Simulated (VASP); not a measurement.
# Mg3Rh7 in VASP: reference runs

Reference runs on Mg3Rh7: the cell as given.

Everything below comes from runs of VASP 6.6.1. Logs are shortened: lines on timing, memory, paths and dates and some standing lists are left out, and cuts for length are marked.

**1. The cell of the first run**

The cell holds a slab with vacuum, 10 atoms: a = 2.757 Å, b = 4.714 Å, c = 23.712 Å, α = 90.00°, β = 90.00°, γ = 90.00°.

**2. Single point, PBE (the (0 1 0) slab of MgRh3, cut from the database cell, not relaxed)**

INCAR reads:

```
SYSTEM = Mg3Rh7
  ALGO = Normal
  DIPOL = 0.5 0.5 0.500
  EDIFF = 1E-7
  ENCUT = 520
  GGA = PE
  IDIPOL = 3
  ISIF = 2
  ISMEAR = -1
  LASPH = .True.
  LCHARG = .False.
  LDIPOL = .True.
  LREAL = .False.
  LWAVE = .False.
  NBANDS = 66
  NELM = 100
  PREC = Accurate
  SIGMA = 0.05
```

KPOINTS reads:

```
k-points
0
Gamma
  10 6 1
  0 0 0
```

POSCAR reads:

```
Mg3Rh7
1.0
    2.7570718200      0.0000000000      0.0000000000
    0.0000000000      4.7138036900      0.0000000000
    0.0000000000      0.0000000000     23.7120581400
Mg Rh
3 7
Direct
    0.0000000000      0.6657841000      0.3162947710
    0.5000000000      0.1657841000      0.5000000000
    0.0000000000      0.6657841000      0.6837052290
    0.5000000000      0.1785007300      0.3162947710
    0.0000000000      0.9945265800      0.4066940567
    0.5000000050      0.4945265850      0.4096007162
    0.0000000000      0.6785007300      0.5000000000
    0.5000000000      0.4945265800      0.5903992857
    0.0000000050      0.9945265850      0.5933059451
    0.5000000000      0.1785007300      0.6837052290
```

Potentials or basis: VASP PAW PBE potentials, release 64 (Mg, Rh_pv).

Started as:

```console
$ cat potpaw_PBE.64/Mg/POTCAR potpaw_PBE.64/Rh_pv/POTCAR > POTCAR
$ mpirun -np 1 vasp_std > vasp.out
```

OUTCAR:

```text
SYSTEM = Mg3Rh7
   EDIFF = 1E-7
   ENCUT = 520
   GGA = PE
   ISIF = 2
   ISMEAR = -1
   LASPH = .True.
   LREAL = .False.
   NELM = 100
   PREC = Accurate

 ion  position               nearest neighbor table
   1  0.000  0.666  0.316-   5 2.65   4 2.68   4 2.68   6 2.73   6 2.73   4 2.78   4 2.78
   2  0.500  0.166  0.500-   6 2.65   8 2.65   7 2.68   7 2.68   5 2.73   5 2.73   9 2.73   9 2.73
                             7 2.78   7 2.78
   3  0.000  0.666  0.684-   9 2.65  10 2.68  10 2.68   8 2.73   8 2.73  10 2.78  10 2.78
   4  0.500  0.179  0.316-   6 2.67   1 2.68   1 2.68   5 2.69   5 2.69   1 2.78   1 2.78
   5  0.000  0.995  0.407-   1 2.65   7 2.67   4 2.69   4 2.69   2 2.73   2 2.73   6 2.73   6 2.73
                             6 2.73   6 2.73
   6  0.500  0.495  0.410-   2 2.65   4 2.67   7 2.69   7 2.69   1 2.73   1 2.73   5 2.73   5 2.73
                             5 2.73   5 2.73
   7  0.000  0.679  0.500-   5 2.67   9 2.67   2 2.68   2 2.68   6 2.69   6 2.69   8 2.69   8 2.69
                             2 2.78   2 2.78
   8  0.500  0.495  0.590-   2 2.65  10 2.67   7 2.69   7 2.69   3 2.73   3 2.73   9 2.73   9 2.73
                             9 2.73   9 2.73
   9  0.000  0.995  0.593-   3 2.65   7 2.67  10 2.69  10 2.69   2 2.73   2 2.73   8 2.73   8 2.73
                             8 2.73   8 2.73
  10  0.500  0.179  0.684-   8 2.67   3 2.68   3 2.68   9 2.69   9 2.69   3 2.78   3 2.78

  LATTYP: Found a simple orthorhombic cell.
 ALAT       =     2.7570718200
 B/A-ratio  =     1.7097137825
 C/A-ratio  =     8.6004499295

  Lattice vectors:

 A1 = (   2.7570718200,   0.0000000000,   0.0000000000)
 A2 = (   0.0000000000,   4.7138036900,   0.0000000000)
 A3 = (   0.0000000000,   0.0000000000,  23.7120581400)

Analysis of symmetry for initial positions (statically):
=====================================================================
 Subroutine PRICEL returns:
 Original cell was already a primitive cell.

 Routine SETGRP: Setting up the symmetry group for a
 simple orthorhombic supercell.

 Subroutine GETGRP returns: Found  4 space group operations
 (whereof  4 operations were pure point group operations)
 out of a pool of  8 trial point group operations.

The static configuration has the point symmetry C_2v.

Analysis of symmetry for dynamics (positions and initial velocities):
=====================================================================
 Subroutine PRICEL returns:
 Original cell was already a primitive cell.

 Routine SETGRP: Setting up the symmetry group for a
 simple orthorhombic supercell.

[... 135 lines left out ...]
   EFERMI_NEDOS =   21; number of points for ismear=-14 and -15
   IALGO  =     38    algorithm
   IMIX   =      4    mixing-type and parameters
     AMIX     =   0.40;   BMIX     =  1.00
     AMIX_MAG =   1.60;   BMIX_MAG =  1.00
  volume/ion in A,a.u.               =      30.82       207.96
  Fermi-wavevector in a.u.,A,eV,Ry     =   1.164804  2.201161 18.459957  1.356769
  Thomas-Fermi vector in A             =   2.301338
   LORBIT       =      0    0 simple, 1 ext, 2 COOP (PROOUT), +10 PAW based schemes
   GGA     = PE    functional components
   LHFCALC =     F    Hartree Fock is set to
   AEXX    =    0.0000 exact exchange contribution
   IVDW    =     0    specifies the selected vdW correction
   LEPSILON=     F    determine dielectric tensor
   LRPA    =     F    only Hartree local field effects (RPA)
 non-spin polarized calculation
  energy-cutoff  :      520.00
  volume of cell :      308.17
 maximum number of plane-waves:      8358
 NGX is ok and might be reduce to    24
   NGX = 11   NGY = 17   NGZ = 89

 number of electron     111.0000014 magnetization

 dipolmoment           0.000000      0.000000     -0.000001 electrons x Angstroem

 Free energy of the ion-electron system (eV)
  ---------------------------------------------------
  ext. energy  EPLUGINS =         0.00000000
  ---------------------------------------------------
  free energy    TOTEN  =       -55.44753330 eV

  energy without entropy =      -55.36717642  energy(sigma->0) =      -55.40735486

 E-fermi :   1.8827     XC(G=0):  -6.6612

 val. band max:        1.8610046792   @ k =   0.0000   0.5000   0.0000
 cond. band min:       1.8869839878   @ k =   0.5000   0.0000   0.0000
 fundamental gap:      0.0259793086
 Fermi energy:         1.8826607053

 k-point     1 :       0.0000    0.0000    0.0000
  band No.  band energies     occupation
      1     -44.8166      2.00000
      2     -44.7047      2.00000
      3     -44.5307      2.00000
      4     -44.4603      2.00000
      5     -44.4176      2.00000
      6     -44.3875      2.00000
[... 1645 lines left out ...]
     65       5.6312      0.00000
     66       5.8375      0.00000

------------------------ aborting loop because EDIFF is reached ----------------------------------------

 vacuum level on the upper side and lower side of the slab       (xc-potential included)        -0.107        -0.107

  FORCE on cell =-STRESS in cart. coord.  units (eV):
  Direction    XX          YY          ZZ          XY          YZ          ZX
  --------------------------------------------------------------------------------------
  -------------------------------------------------------------------------------------
  Total        1.7200258      1.2362343      2.9795104      0.0000000      0.0000000      0.0000000
  in kB        8.9424542      6.4272110     15.4905441      0.0000000      0.0000000      0.0000000
  external PRESSURE =      10.2867365 kB  Pullay stress =       0.0000000 kB

 VOLUME and BASIS-vectors are now :
 -----------------------------------------------------------------------------
  energy-cutoff  :      520.00
  volume of cell :      308.17
      direct lattice vectors                 reciprocal lattice vectors
     2.757071820  0.000000000  0.000000000     0.362703645  0.000000000  0.000000000
     0.000000000  4.713803690  0.000000000     0.000000000  0.212142903  0.000000000
     0.000000000  0.000000000 23.712058140     0.000000000  0.000000000  0.042172636

 POSITION                                       TOTAL-FORCE (eV/Angst)
 -----------------------------------------------------------------------------------
      0.00000      3.13838      7.50000        -0.000000      0.101454     -0.602857
      1.37854      0.78147     11.85603        -0.000000     -0.000503      0.000000
      0.00000      3.13838     16.21206        -0.000000      0.101454      0.602857
      1.37854      0.84142      7.50000        -0.000000      0.024723      0.307494
      0.00000      4.68800      9.64355         0.000000     -0.028066     -0.110542
      1.37854      2.33110      9.71248        -0.000000      0.056464      0.005869
      0.00000      3.19832     11.85603        -0.000000     -0.308647      0.000000
      1.37854      2.33110     13.99958         0.000000      0.056464     -0.005869
      0.00000      4.68800     14.06851        -0.000000     -0.028066      0.110542
      1.37854      0.84142     16.21206        -0.000000      0.024723     -0.307494
 -----------------------------------------------------------------------------------
    total drift:                               -0.000029     -0.000767     -0.000233

  FREE ENERGIE OF THE ION-ELECTRON SYSTEM (eV)
  ---------------------------------------------------
  free  energy   TOTEN  =       -55.4475332996 eV

  energy  without entropy=      -55.3671764199  energy(sigma->0) =      -55.40735486

 vacuum level on the upper side and lower side of the slab         6.326         6.326
```

OSZICAR:

```text
N       E                     dE             d eps       ncg     rms          rms(c)
DAV:   1     0.106770937751E+04    0.10677E+04   -0.68363E+04  4160   0.158E+03
DAV:   2    -0.214364719030E+02   -0.10891E+04   -0.10525E+04  3478   0.453E+02
DAV:   3    -0.578672243506E+02   -0.36431E+02   -0.34233E+02  3700   0.814E+01
[... 18 lines left out ...]
DAV:  22    -0.554475217854E+02   -0.33182E-04   -0.16997E-06  2486   0.232E-03    0.563E-04
DAV:  23    -0.554475317972E+02   -0.10012E-04   -0.73370E-07  2330   0.125E-03    0.243E-04
DAV:  24    -0.554475329638E+02   -0.11666E-05   -0.45407E-08  2044   0.514E-04    0.961E-05
DAV:  25    -0.554475332568E+02   -0.29306E-06   -0.12684E-08  1888   0.227E-04    0.328E-05
DAV:  26    -0.554475332996E+02   -0.42744E-07   -0.38551E-09  1806   0.132E-04
   1 F= -.55447533E+02 E0= -.55407355E+02  d E =-.803569E-01
```

It took 14 min on 1 thread of Intel Xeon Platinum 8259CL at 2.50GHz (Skylake/Cascade Lake), shared host; peak memory 0.62 GiB.

Results:

```
Free energy            : -55.4475 eV
Largest force          : 0.611 eV/Å
Band gap on the k mesh : none (metal or under the smearing width)
```

Forces in eV/Å, atoms in the order of the input:
```
Mg   0.000  0.101 -0.603
Mg   0.000 -0.001  0.000
Mg   0.000  0.101  0.603
Rh   0.000  0.025  0.307
Rh   0.000 -0.028 -0.111
Rh   0.000  0.056  0.006
Rh   0.000 -0.309  0.000
Rh   0.000  0.056 -0.006
Rh   0.000 -0.028  0.111
Rh   0.000  0.025 -0.307
```
